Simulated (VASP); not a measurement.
A run of VASP 6.6.1:

Contents of INCAR:

```
SYSTEM = InAg3
PREC     = Accurate       ! precision mode
ENCUT    = 600            ! plane-wave cutoff, eV
EDIFF    = 1E-6           ! SCF threshold, eV
ISMEAR   = 0              ! smearing method
SIGMA    = 0.1            ! smearing width, eV
LREAL    = .FALSE.        ! projectors in reciprocal space
LASPH    = .TRUE.         ! aspherical terms in the spheres
NELM     = 100            ! most SCF steps
ALGO     = Normal         ! electronic algorithm
ISIF     = 3              ! what is computed and relaxed
LWAVE    = .FALSE.        ! write WAVECAR
LCHARG   = .FALSE.        ! write CHGCAR
GGA      = PE             ! functional
IBRION   = 2              ! ionic algorithm
NSW      = 60             ! ionic steps
EDIFFG   = -0.04          ! ionic threshold
```

Contents of KPOINTS:

```
regular mesh
0
G
  4 4 4
  0 0 0
```

POSCAR

```
InAg3
1.0
    4.1870450000      0.0000000000      0.0000000000
    0.0000000000      4.1870450000      0.0000000000
    0.0000000000      0.0000000000      4.1870450000
In Ag
1 3
Direct
    0.0000000000      0.0000000000      0.0000000000
    0.0000000000      0.5000000000      0.5000000000
    0.5000000000      0.5000000000      0.0000000000
    0.5000000000      0.0000000000      0.5000000000
```

Potentials or basis: VASP PAW PBE potentials, release 64 (In_d, Ag).

The run is started by

```bash
$ cat potpaw_PBE.64/In_d/POTCAR potpaw_PBE.64/Ag/POTCAR > POTCAR
$ mpirun -np 1 vasp_std > vasp.out
```

Hardware: 1 thread of Intel(R) Xeon(R) Platinum 8488C (Sapphire Rapids), with other jobs on the host.

**Question.** How long does it take, and how much memory?

**Answer.** Wall time 48 s on 1 thread of Intel(R) Xeon(R) Platinum 8488C (Sapphire Rapids) (shared host), peak memory 0.22 GiB. Counts: scf iterations 32, k points 10, ion steps 3.
